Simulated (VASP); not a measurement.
## HfC: energy above the fitted minimum against volume, fitted and tested on a withheld row

The database entry behind the starting cell differs from later determinations by our own check (about 0.2 % long), so it need not match the best structure at ambient conditions.

System: HfC, 1 Hf and 1 C in the cell, space group Fm-3m. From the study “HfC with r2SCAN + rVV10: from relaxation to properties”.

Method: Birch-Murnaghan fit, r2SCAN with rVV10; plane waves and PAW (VASP 6.6.1). Spin-orbit coupling is left out, and with elements this heavy it would split and shift bands near the Fermi level. No search among competing phases was made, and a listed structure need not be the one stable at ambient conditions. All values are for a static lattice at zero temperature.

Computed values, one withheld:

```csv
volume (Å³/atom),energy above the fitted minimum (eV/atom)
11.651,0.03947
11.899,0.01697
12.147,0.00412
12.395,0.00000
12.643,0.00378
12.891,?
13.139,0.03210
```

Q: Choose a law, fit it, and give the withheld energy above the fitted minimum (volume = 12.891 Å³/atom).

**Law.** Energy against volume follows the Birch–Murnaghan form, which is a polynomial in the Eulerian strain: third order, a cubic in t = (V/12.395)^(−2/3) − 1. In symbols, E = c0 + c1 t + c2 t² + c3 t³, with energy above the fitted minimum in eV/atom.

**Fit.** Least squares on 6 rows gives c0 = 1.2542e-6, c1 = 0.0029584, c2 = 22.1691 and c3 = -0.0755949.

```csv
volume (Å³/atom),t,computed,fit,computed − fit
11.651,0.042131,0.03947,0.039470,0.000000
11.899,0.0276,0.01697,0.016969,0.000001
12.147,0.013565,0.00412,0.004121,-0.000001
12.395,0,0.00000,0.000001,-0.000001
12.643,-0.01312,0.00378,0.003779,0.000001
13.139,-0.038116,0.03210,0.032100,0.000000
```

The slope vanishes at t = -6.67e-5, so the minimum lies at V = 12.395 × (1 + t)^(−3/2) = 12.4 Å³/atom. There B = V d²E/dV² = (4/9)(1 + t)² (d²E/dt²) / V = 255 GPa.

**Prediction.** At volume = 12.891 Å³/atom, t = -0.025818, so the law predicts 0.014704 eV/atom. The computed value is 0.01470 eV/atom, within one unit of its last digit of the prediction. The row lies between fitted rows, so this is an interpolation. The miss is of the size of the rounding of the printed values.

Wall times in the study that this comes from, which may hold more runs than are used here (VASP, r2SCAN+rVV10, HfC, 2 atoms, cutoff 520 eV), all on 2 MPI ranks of Intel Xeon Platinum 8488C (Sapphire Rapids), shared host:

| run | k-mesh | runs | wall time |
| --- | --- | --- | --- |
| cell relaxation | 10×10×10 | 2 | 49 s to 2.1 min each |
| SCF | 10×10×10 | 8 | 34 to 95 s each |
| SCF and bands | 10×10×10 | 1 | 84 s |
| SCF and DOS | 15×15×15 | 1 | 96 s |

[Lines on the potential files, build, host, timing and source positions are cut from VASP's logs without a mark.]

[Logs are printed without paths, hosts, clocks, repeated set-up lines and the standing remarks that a program may print on its own settings, such as how far it seeks lower states.]

[Hosts, paths, dates, database ids (printed as entryN), source tags and the programs' standing remarks are cut or masked in the printed files.]

[A measured line is paired with the nearest computed mode of its activity, which favours agreement.]

[In band tables of VASP the shares of atoms and orbitals are scaled to a sum of 1 inside the atoms' spheres.]
